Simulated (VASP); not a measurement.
# YSi2 (P6/mmm) in VASP: further runs

The runs below take YSi2 through single point, with PBEsol.

Everything below comes from runs of VASP 6.6.1. Logs are shortened: lines on timing, memory, paths and dates and some standing lists are left out, and cuts for length are marked.

**1. The cell of the first run**

The structure is hexagonal, space group P6/mmm (No. 191). Conventional cell: a = 4.048 Å, b = 4.048 Å, c = 3.773 Å, α = 90.00°, β = 90.00°, γ = 120.00°. Y (site symmetry 6/mmm) has 12 Si at 3.00 Å and 8 Y at 3.77 to 4.05 Å within 4.1 Å. Within 3.1 Å of Si (site symmetry -6m2) lie 3 Si at 2.34 Å and 6 Y at 3.00 Å.

**2. Single point, PBEsol (17.85 Å³/atom)**

INCAR reads:

```
ALGO = Normal
EDIFF = 1E-7
ENCUT = 520
GGA = PS
ISIF = 2
ISMEAR = 1
LASPH = T
LCHARG = F
LREAL = F
LWAVE = F
NBANDS = 16
NELM = 100
PREC = Accurate
SIGMA = 0.35
```

KPOINTS reads:

```
k-points
0
Gamma
  12 12 12
```

POSCAR reads:

```
YSi2
1.0
    4.0479880719      0.0000000000      0.0000000000
   -2.0239940359      3.5056605045      0.0000000000
    0.0000000000      0.0000000000      3.7731296818
Y Si
1 2
Direct
    0.0000000000      0.0000000000      0.0000000000
    0.3333333333      0.6666666667      0.5000000000
    0.6666666667      0.3333333333      0.5000000000
```

Potentials or basis: VASP PAW PBE potentials, release 64 (Y_sv, Si).

Run with:

```console
$ cat potpaw_PBE.64/Y_sv/POTCAR potpaw_PBE.64/Si/POTCAR > POTCAR
$ mpirun -np 1 vasp_std > vasp.out
```

OUTCAR:

```text
EDIFF = 1E-7
   ENCUT = 520
   GGA = PS
   ISIF = 2
   ISMEAR = 1
   LASPH = T
   LREAL = F
   NELM = 100
   PREC = Accurate

 ion  position               nearest neighbor table
   1  0.000  0.000  0.000-   2 3.00   3 3.00   2 3.00   3 3.00   2 3.00   2 3.00   3 3.00   3 3.00
                             3 3.00   3 3.00   2 3.00   2 3.00
   2  0.333  0.667  0.500-   3 2.34   3 2.34   3 2.34   1 3.00   1 3.00   1 3.00   1 3.00   1 3.00
                             1 3.00
   3  0.667  0.333  0.500-   2 2.34   2 2.34   2 2.34   1 3.00   1 3.00   1 3.00   1 3.00   1 3.00
                             1 3.00

  LATTYP: Found a hexagonal cell.
 ALAT       =     4.0479880719
 C/A-ratio  =     0.9321000000

  Lattice vectors:

 A1 = (   4.0479880719,   0.0000000000,   0.0000000000)
 A2 = (  -2.0239940359,   3.5056605045,   0.0000000000)
 A3 = (   0.0000000000,   0.0000000000,   3.7731296818)

Analysis of symmetry for initial positions (statically):
=====================================================================
 Subroutine PRICEL returns:
 Original cell was already a primitive cell.

 Routine SETGRP: Setting up the symmetry group for a
 hexagonal supercell.

 Subroutine GETGRP returns: Found 24 space group operations
 (whereof 24 operations were pure point group operations)
 out of a pool of 24 trial point group operations.

The static configuration has the point symmetry D_6h.

Analysis of symmetry for dynamics (positions and initial velocities):
=====================================================================
 Subroutine PRICEL returns:
 Original cell was already a primitive cell.

 Routine SETGRP: Setting up the symmetry group for a
 hexagonal supercell.

 Subroutine GETGRP returns: Found 24 space group operations
 (whereof 24 operations were pure point group operations)
 out of a pool of 24 trial point group operations.

The dynamic configuration has the point symmetry D_6h.

 Subroutine INISYM returns: Found 24 space group operations
 (whereof 24 operations are pure point group operations),
 and found     1 'primitive' translations

[... 86 lines left out ...]
 SYSTEM =  unknown system
   PREC   = accura    normal or accurate (medium, high low for compatibility)
   ISTART =      0    job   : 0-new  1-cont  2-samecut
   ICHARG =      2    charge: 1-file 2-atom 10-const
   ISPIN  =      1    spin polarized calculation?
   LNONCOLLINEAR =      F non collinear calculations
   LSORBIT =      F    spin-orbit coupling
   LASPH  =      T    aspherical Exc in radial PAW
   ENCUT  =  520.0 eV  38.22 Ry    6.18 a.u.   7.53  7.53  7.02*2*pi/ulx,y,z
   NELM   =    100;   NELMIN=  2; NELMDL= -5     # of ELM steps
   EDIFF  = 0.1E-06   stopping-criterion for ELM
   LREAL  =      F    real-space projection
   EDIFFG = 0.1E-05   stopping-criterion for IOM
   NSW    =      0    number of steps for IOM
   IBRION =     -1    ionic relax: 0-MD 1-quasi-New 2-CG
   NFREE  =      0    steps in history (QN), initial steepest desc. (CG)
   ISIF   =      2    stress and relaxation
   ISYM   =      2    0-nonsym 1-usesym 2-fastsym
   POTIM  = 0.5000    time-step for ionic-motion
   TEBEG  =    0.0;   TEEND  =   0.0 temperature during run
   PSTRESS=    0.0 pullay stress
   NELECT =      19.0000    total number of electrons
   NUPDOWN=      -1.0000    fix difference up-down
   EMIN   =  10.00;   EMAX   =-10.00  energy-range for DOS
   EFERMI =   0.00;   METHOD = LEGACY
   ISMEAR =     1;   SIGMA  =   0.35  broadening in eV -4-tet -1-fermi 0-gaus
   EFERMI_NEDOS =   21; number of points for ismear=-14 and -15
   IALGO  =     38    algorithm
   IMIX   =      4    mixing-type and parameters
     AMIX     =   0.40;   BMIX     =  1.00
     AMIX_MAG =   1.60;   BMIX_MAG =  1.00
  volume/ion in A,a.u.               =      17.85       120.44
  Fermi-wavevector in a.u.,A,eV,Ry     =   1.159015  2.190221 18.276924  1.343316
  Thomas-Fermi vector in A             =   2.295612
   LORBIT       =      0    0 simple, 1 ext, 2 COOP (PROOUT), +10 PAW based schemes
   GGA     = PS    functional components
   LHFCALC =     F    Hartree Fock is set to
   AEXX    =    0.0000 exact exchange contribution
   IVDW    =     0    specifies the selected vdW correction
   LEPSILON=     F    determine dielectric tensor
   LRPA    =     F    only Hartree local field effects (RPA)
 non-spin polarized calculation
 Methfessel and Paxton  Order N= 1 SIGMA  =   0.35
  energy-cutoff  :      520.00
  volume of cell :       53.54
 maximum number of plane-waves:      1466
   NGX = 15   NGY = 15   NGZ = 15

 number of electron      19.0000000 magnetization

 Free energy of the ion-electron system (eV)
  ---------------------------------------------------
  ext. energy  EPLUGINS =         0.00000000
  ---------------------------------------------------
  free energy    TOTEN  =       -20.13935993 eV

  energy without entropy =      -20.13300132  energy(sigma->0) =      -20.13724039

 E-fermi :   7.5750     XC(G=0): -10.9544

 val. band max:        7.5474185766   @ k =   0.4167   0.1667   0.0833
 cond. band min:       7.5756206216   @ k =   0.3333   0.1667   0.0833
 fundamental gap:      0.0282020449
 Fermi energy:         7.5749745207

 k-point     1 :       0.0000    0.0000    0.0000
  band No.  band energies     occupation
      1     -34.7041      2.00000
      2     -14.7633      2.00000
      3     -14.7633      2.00000
      4     -14.7381      2.00000
      5      -4.7748      2.00000
      6       3.8719      2.00000
[... 433 lines left out ...]
      3     -14.7959      2.00000
      4     -14.7346      2.00000
      5      -3.3574      2.00000
      6       0.1658      2.00000
[... 8 lines left out ...]
     15      12.0830     -0.00000
     16      12.8718     -0.00000

 [... further k-points ...]
[... 5 lines left out ...]
  --------------------------------------------------------------------------------------
  -------------------------------------------------------------------------------------
  Total        1.0152920      1.0152920      1.7274301      0.0000000      0.0000000      0.0000000
  in kB       30.3802088     30.3802088     51.6892541      0.0000000      0.0000000      0.0000000
  external PRESSURE =      37.4832239 kB  Pullay stress =       0.0000000 kB

 VOLUME and BASIS-vectors are now :
 -----------------------------------------------------------------------------
  energy-cutoff  :      520.00
  volume of cell :       53.54
      direct lattice vectors                 reciprocal lattice vectors
     4.047988072  0.000000000  0.000000000     0.247036301  0.142626475  0.000000000
    -2.023994036  3.505660505  0.000000000     0.000000000  0.285252950  0.000000000
     0.000000000  0.000000000  3.773129682     0.000000000  0.000000000  0.265031972

 POSITION                                       TOTAL-FORCE (eV/Angst)
 -----------------------------------------------------------------------------------
      0.00000      0.00000      0.00000        -0.000000      0.000000     -0.000000
     -0.00000      2.33711      1.88656        -0.000000      0.000000      0.000000
      2.02399      1.16855      1.88656         0.000000     -0.000000     -0.000000
 -----------------------------------------------------------------------------------
    total drift:                                0.000000     -0.000000      0.000000

  FREE ENERGIE OF THE ION-ELECTRON SYSTEM (eV)
  ---------------------------------------------------
  free  energy   TOTEN  =       -20.1393599300 eV

  energy  without entropy=      -20.1330013197  energy(sigma->0) =      -20.13724039
```

OSZICAR:

```text
N       E                     dE             d eps       ncg     rms          rms(c)
DAV:   1     0.464415490466E+02    0.46442E+02   -0.88073E+03  4256   0.107E+03
DAV:   2    -0.186516497478E+02   -0.65093E+02   -0.63484E+02  5728   0.205E+02
DAV:   3    -0.209055061780E+02   -0.22539E+01   -0.22421E+01  6440   0.287E+01
DAV:   4    -0.209569642635E+02   -0.51458E-01   -0.51442E-01  5648   0.407E+00
DAV:   5    -0.209578149154E+02   -0.85065E-03   -0.85064E-03  6384   0.441E-01    0.293E+01
DAV:   6    -0.202331242619E+02    0.72469E+00   -0.13790E+00  5256   0.602E+00    0.202E+01
DAV:   7    -0.201741481186E+02    0.58976E-01   -0.98337E-01  6288   0.508E+00    0.382E+00
DAV:   8    -0.201429480231E+02    0.31200E-01   -0.34611E-01  4936   0.311E+00    0.415E-01
DAV:   9    -0.201399344086E+02    0.30136E-02   -0.35662E-02  4800   0.103E+00    0.273E-01
DAV:  10    -0.201393437401E+02    0.59067E-03   -0.26632E-03  5320   0.319E-01    0.223E-01
DAV:  11    -0.201393642007E+02   -0.20461E-04   -0.20941E-04  5528   0.103E-01    0.935E-02
DAV:  12    -0.201393601266E+02    0.40740E-05   -0.14043E-05  5208   0.329E-02    0.226E-02
DAV:  13    -0.201393599808E+02    0.14578E-06   -0.25338E-06  6352   0.103E-02    0.359E-03
DAV:  14    -0.201393600883E+02   -0.10749E-06   -0.63438E-07  5680   0.493E-03    0.522E-03
DAV:  15    -0.201393599662E+02    0.12212E-06   -0.54905E-08  2920   0.183E-03    0.207E-03
DAV:  16    -0.201393599300E+02    0.36232E-07   -0.17027E-08  2624   0.943E-04
   1 F= -.20139360E+02 E0= -.20137240E+02  d E =-.635861E-02
```

It took 2.8 min on 1 thread of AMD EPYC 7R13, shared host; peak memory 0.27 GiB.

Results:

| Item | Value |
| --- | --- |
| Free energy | -20.1394 eV |
| Pressure | 3.7 GPa |
| Band gap on the k mesh | zero (an odd number of electrons rules out a gap without spin polarisation) |

Caveat: the cell stands under pressure; the PAW data sets were made with another functional, which shifts forces and pressure a little; an odd number of electrons without spin polarisation forces a metal; a magnetic or distorted state may lie lower.

**3. Single point, PBEsol (17.85 Å³/atom)**

INCAR reads:

```
PREC = Accurate ; ENCUT = 520
EDIFF = 1E-7 ; ISMEAR = 1
SIGMA = 0.35 ; LREAL = F
LASPH = T ; NELM = 100
ALGO = Normal ; ISIF = 2
LWAVE = F ; LCHARG = F
GGA = PS ; NBANDS = 16
```

KPOINTS reads:

```
Automatic mesh
0
Gamma
  12 12 12
```

POSCAR reads:

```
YSi2
1.0
    3.8885734005      0.0000000000      0.0000000000
   -1.9442867002      3.3676033494      0.0000000000
    0.0000000000      0.0000000000      4.0888349307
Y Si
1 2
Direct
    0.0000000000      0.0000000000      0.0000000000
    0.3333333333      0.6666666667      0.5000000000
    0.6666666667      0.3333333333      0.5000000000
```

Potentials or basis: VASP PAW PBE potentials, release 64 (Y_sv, Si).

Run with:

```console
$ cat potpaw_PBE.64/Y_sv/POTCAR potpaw_PBE.64/Si/POTCAR > POTCAR
$ mpirun -np 1 vasp_std > vasp.out
```

Run time: 3.3 min. Hardware: 1 thread of AMD EPYC 7R13, shared host; peak memory 0.27 GiB.

It converged, with:

```
Free energy            : -20.0152 eV
Pressure               : 6.0 GPa
Band gap on the k mesh : zero (an odd number of electrons rules out a gap without spin polarisation)
```

Stress tensor (GPa, compression positive):
```
10.05  0.00  0.00
 0.00 10.05  0.00
 0.00  0.00 -2.05
```

Levels at points of the mesh, in eV from the Fermi level:
| k point | band 7 | band 8 | band 9 | band 10 | band 11 | band 12 | band 13 | band 14 |
| --- | --- | --- | --- | --- | --- | --- | --- | --- |
| (0.00, 0.00, 0.00) | -3.41 | -2.94 | -1.93 | -0.23 | 1.14 | 1.14 | 2.51 | 2.51 |
| (0.50, 0.00, 0.00) | -4.11 | -3.15 | -2.72 | 0.47 | 1.29 | 2.31 | 2.83 | 3.52 |
| (0.00, 0.00, 0.50) | -2.64 | -2.64 | -1.02 | -1.02 | 0.58 | 0.58 | 0.82 | 2.47 |
| (0.50, 0.00, 0.50) | -4.76 | -3.58 | -3.33 | -0.34 | 2.90 | 4.03 | 4.29 | 4.30 |

Caveat: the stress differs along the axes, from -2 to 10 GPa; the PAW data sets were made with another functional, which shifts forces and pressure a little; an odd number of electrons without spin polarisation forces a metal; a magnetic or distorted state may lie lower.

**4. Single point, PBEsol (17.85 Å³/atom)**

INCAR reads:

```
PREC     = Accurate       # precision mode
ENCUT    = 520            # plane-wave cutoff, eV
EDIFF    = 1E-6           # SCF threshold, eV
ISMEAR   = 1              # smearing method
SIGMA    = 0.35           # smearing width, eV
LREAL    = F              # projectors in reciprocal space
LASPH    = T              # aspherical terms in the spheres
NELM     = 80             # most SCF steps
ALGO     = Normal         # electronic algorithm
ISIF     = 2              # what is computed and relaxed
LWAVE    = F              # write WAVECAR
LCHARG   = F              # write CHGCAR
GGA      = PS             # functional
NBANDS   = 16             # bands
```

KPOINTS reads:

```
regular mesh
0
Gamma
  12 12 12
```

POSCAR reads:

```
YSi2
1.0
    4.1302627930      0.0000000000      0.0000000000
   -2.0651313965      3.5769125031      0.0000000000
    0.0000000000      0.0000000000      3.6243056009
Y Si
1 2
Direct
    0.0000000000      0.0000000000      0.0000000000
    0.3333333333      0.6666666667      0.5000000000
    0.6666666667      0.3333333333      0.5000000000
```

Run with:

```console
$ cat potpaw_PBE.64/Y_sv/POTCAR potpaw_PBE.64/Si/POTCAR > POTCAR
$ mpirun -np 1 vasp_std > vasp.out
```

Run time: 2.7 min. Hardware: 1 thread of AMD EPYC 7R13, shared host; peak memory 0.28 GiB.

The run converged. Its results:

```yaml
Free_energy: -20.0718 eV
Pressure: 3.0 GPa
Band_gap_on_the_k_mesh: zero (an odd number of electrons rules out a gap without spin polarisation)
```

Stress tensor (GPa, compression positive):
```
0.38 0.00 0.00
0.00 0.38 0.00
0.00 0.00 8.36
```

Levels at points of the mesh, in eV from the Fermi level:
| k point | band 5 | band 6 | band 7 | band 8 | band 9 | band 10 | band 11 | band 12 | band 13 | band 14 |
| --- | --- | --- | --- | --- | --- | --- | --- | --- | --- | --- |
| (0.00, 0.00, 0.00) | -12.18 | -3.86 | -3.86 | -1.88 | -1.35 | -1.11 | 0.94 | 0.94 | 2.94 | 2.94 |
| (0.50, 0.00, 0.00) | -9.70 | -8.93 | -3.98 | -2.95 | -1.59 | 1.84 | 2.04 | 2.36 | 2.69 | 3.58 |
| (0.00, 0.00, 0.50) | -10.65 | -6.22 | -2.51 | -2.51 | -1.63 | -1.63 | -0.23 | 0.35 | 0.35 | 1.86 |
| (0.50, 0.00, 0.50) | -9.76 | -7.42 | -4.68 | -3.65 | -3.41 | -0.10 | 3.47 | 3.48 | 3.92 | 4.18 |

Caveat: the stress differs along the axes, from 0 to 8 GPa; the PAW data sets were made with another functional, which shifts forces and pressure a little; an odd number of electrons without spin polarisation forces a metal; a magnetic or distorted state may lie lower.

**5. Single point, PBEsol (17.85 Å³/atom)**

INCAR reads:

```
PREC = Accurate
ENCUT = 520
EDIFF = 1E-7
ISMEAR = 1
SIGMA = 0.35
LREAL = False
LASPH = True
NELM = 60
ALGO = Normal
ISIF = 2
LWAVE = False
LCHARG = False
GGA = PS
NBANDS = 16
```

KPOINTS reads:

```
Automatic mesh
0
Gamma
  12 12 12
```

POSCAR reads:

```
YSi2
1.0
    3.9674822754      0.0000000000      0.0000000000
   -1.9837411377      3.4359404396      0.0000000000
    0.0000000000      0.0000000000      3.9278074526
Y Si
1 2
Direct
    0.0000000000      0.0000000000      0.0000000000
    0.3333333333      0.6666666667      0.5000000000
    0.6666666667      0.3333333333      0.5000000000
```

Run with:

```console
$ cat potpaw_PBE.64/Y_sv/POTCAR potpaw_PBE.64/Si/POTCAR > POTCAR
$ mpirun -np 1 vasp_std > vasp.out
```

Wall time 3.8 min (1 thread of AMD EPYC 7R13, shared host); peak memory 0.28 GiB.

It converged, with:

| Quantity | Value |
| --- | --- |
| Free energy | -20.1247 eV |
| Pressure | 4.7 GPa |
| Band gap on the k mesh | zero (an odd number of electrons rules out a gap without spin polarisation) |

Stress tensor (GPa, compression positive):
```
6.17 0.00 0.00
0.00 6.17 0.00
0.00 0.00 1.66
```

Levels at points of the mesh, in eV from the Fermi level:
```
           k point  band 6  band 7  band 8  band 9  band 10  band 11  band 12  band 13  band 14  band 15
(0.00, 0.00, 0.00)   -3.56   -3.56   -2.38   -1.70    -0.79     1.08     1.08     2.60     2.60     3.85
(0.50, 0.00, 0.00)   -9.04   -4.06   -2.80   -2.70     0.87     1.48     2.79     3.07     3.16     3.69
(0.00, 0.00, 0.50)   -6.36   -2.62   -2.62   -1.25    -1.25     0.43     0.50     0.50     2.69     3.28
(0.50, 0.00, 0.50)   -7.91   -4.75   -3.59   -3.33    -0.27     3.51     3.85     4.19     4.32     4.46
```

Caveat: the cell stands under pressure; the PAW data sets were made with another functional, which shifts forces and pressure a little; an odd number of electrons without spin polarisation forces a metal; a magnetic or distorted state may lie lower.

**6. Single point, PBEsol (18.59 Å³/atom)**

This run uses another cell than the first one, of 18.59 Å³/atom.

INCAR reads:

```
PREC = Accurate ; ENCUT = 520
EDIFF = 1E-6 ; ISMEAR = 1
SIGMA = 0.35 ; LREAL = F
LASPH = T ; NELM = 60
ALGO = Normal ; ISIF = 2
LWAVE = F ; LCHARG = T
GGA = PS ; LELF = T
LVHAR = T ; NBANDS = 16
```

KPOINTS is that of step 5.

POSCAR reads:

```
YSi2
1.0
    4.1449402299      0.0000000000      0.0000000000
   -2.0724701149      3.5896235363      0.0000000000
    0.0000000000      0.0000000000      3.7486839439
Y Si
1 2
Direct
    0.0000000000      0.0000000000      0.0000000000
    0.3333333333      0.6666666667      0.5000000000
    0.6666666667      0.3333333333      0.5000000000
```

Potentials or basis: VASP PAW PBE potentials, release 64 (Y_sv, Si).

Run with:

```console
$ cat potpaw_PBE.64/Y_sv/POTCAR potpaw_PBE.64/Si/POTCAR > POTCAR
$ mpirun -np 1 vasp_std > vasp.out
```

Run time: 2.3 min. Hardware: 1 thread of AMD EPYC 7R13, shared host; peak memory 0.28 GiB.

It converged, with:

* Free energy: -20.1340 eV
* Pressure: -0.6 GPa
* Band gap on the k mesh: zero (an odd number of electrons rules out a gap without spin polarisation)

Stress tensor (GPa, compression positive):
```
-2.38  0.00  0.00
 0.00 -2.38  0.00
 0.00  0.00  3.04
```

Levels at points of the mesh, in eV from the Fermi level:
```tsv
k point	band 6	band 7	band 8	band 9	band 10	band 11	band 12	band 13	band 14	band 15
(0.00, 0.00, 0.00)	-3.64	-3.64	-1.75	-1.43	-1.28	0.96	0.96	2.76	2.76	4.29
(0.50, 0.00, 0.00)	-8.76	-3.90	-2.81	-1.80	1.53	1.88	2.50	2.78	3.45	3.52
(0.00, 0.00, 0.50)	-6.05	-2.46	-2.46	-1.43	-1.43	-0.37	0.45	0.45	2.04	4.37
(0.50, 0.00, 0.50)	-7.45	-4.54	-3.47	-3.31	-0.22	3.45	3.46	3.94	4.13	4.82
```

Caveat: the stress differs along the axes, from -2 to 3 GPa; the PAW data sets were made with another functional, which shifts forces and pressure a little; an odd number of electrons without spin polarisation forces a metal; a magnetic or distorted state may lie lower.

**7. The runs side by side**

```csv
cell,gap on the mesh (eV),pressure (GPa)
"a = 4.048, b = 4.048, c = 3.773 Å, angles 90.0, 90.0, 120.0°, 3 atoms",none,3.7
"a = 3.889, b = 3.889, c = 4.089 Å, angles 90.0, 90.0, 120.0°, 3 atoms",none,6.0
"a = 4.130, b = 4.130, c = 3.624 Å, angles 90.0, 90.0, 120.0°, 3 atoms",none,3.0
"a = 3.967, b = 3.967, c = 3.928 Å, angles 90.0, 90.0, 120.0°, 3 atoms",none,4.7
"a = 4.145, b = 4.145, c = 3.749 Å, angles 90.0, 90.0, 120.0°, 3 atoms",none,-0.6
```

Alike in all rows: task single point; level PBEsol; potentials or basis VASP PAW PBE potentials, release 64 (Y_sv, Si); no spin polarisation; k mesh 12 × 12 × 12; cutoff (eV) 520; smearing methfessel-paxton 0.35 eV.

Caveats: the PAW data sets were made with another functional, which shifts forces and pressure a little; an odd number of electrons without spin polarisation forces a metal; a magnetic or distorted state may lie lower; the cell stands under pressure (at least some runs); the stress differs along the axes, from -2 to 10 GPa (at least some runs); the stress differs along the axes, from 0 to 8 GPa (at least some runs); the stress differs along the axes, from -2 to 3 GPa (at least some runs).

Total energies depend on the potentials used, so only differences within one code and one set of settings carry meaning.

The gap in the log of VASP goes by the Fermi energy; the results here count the filled bands.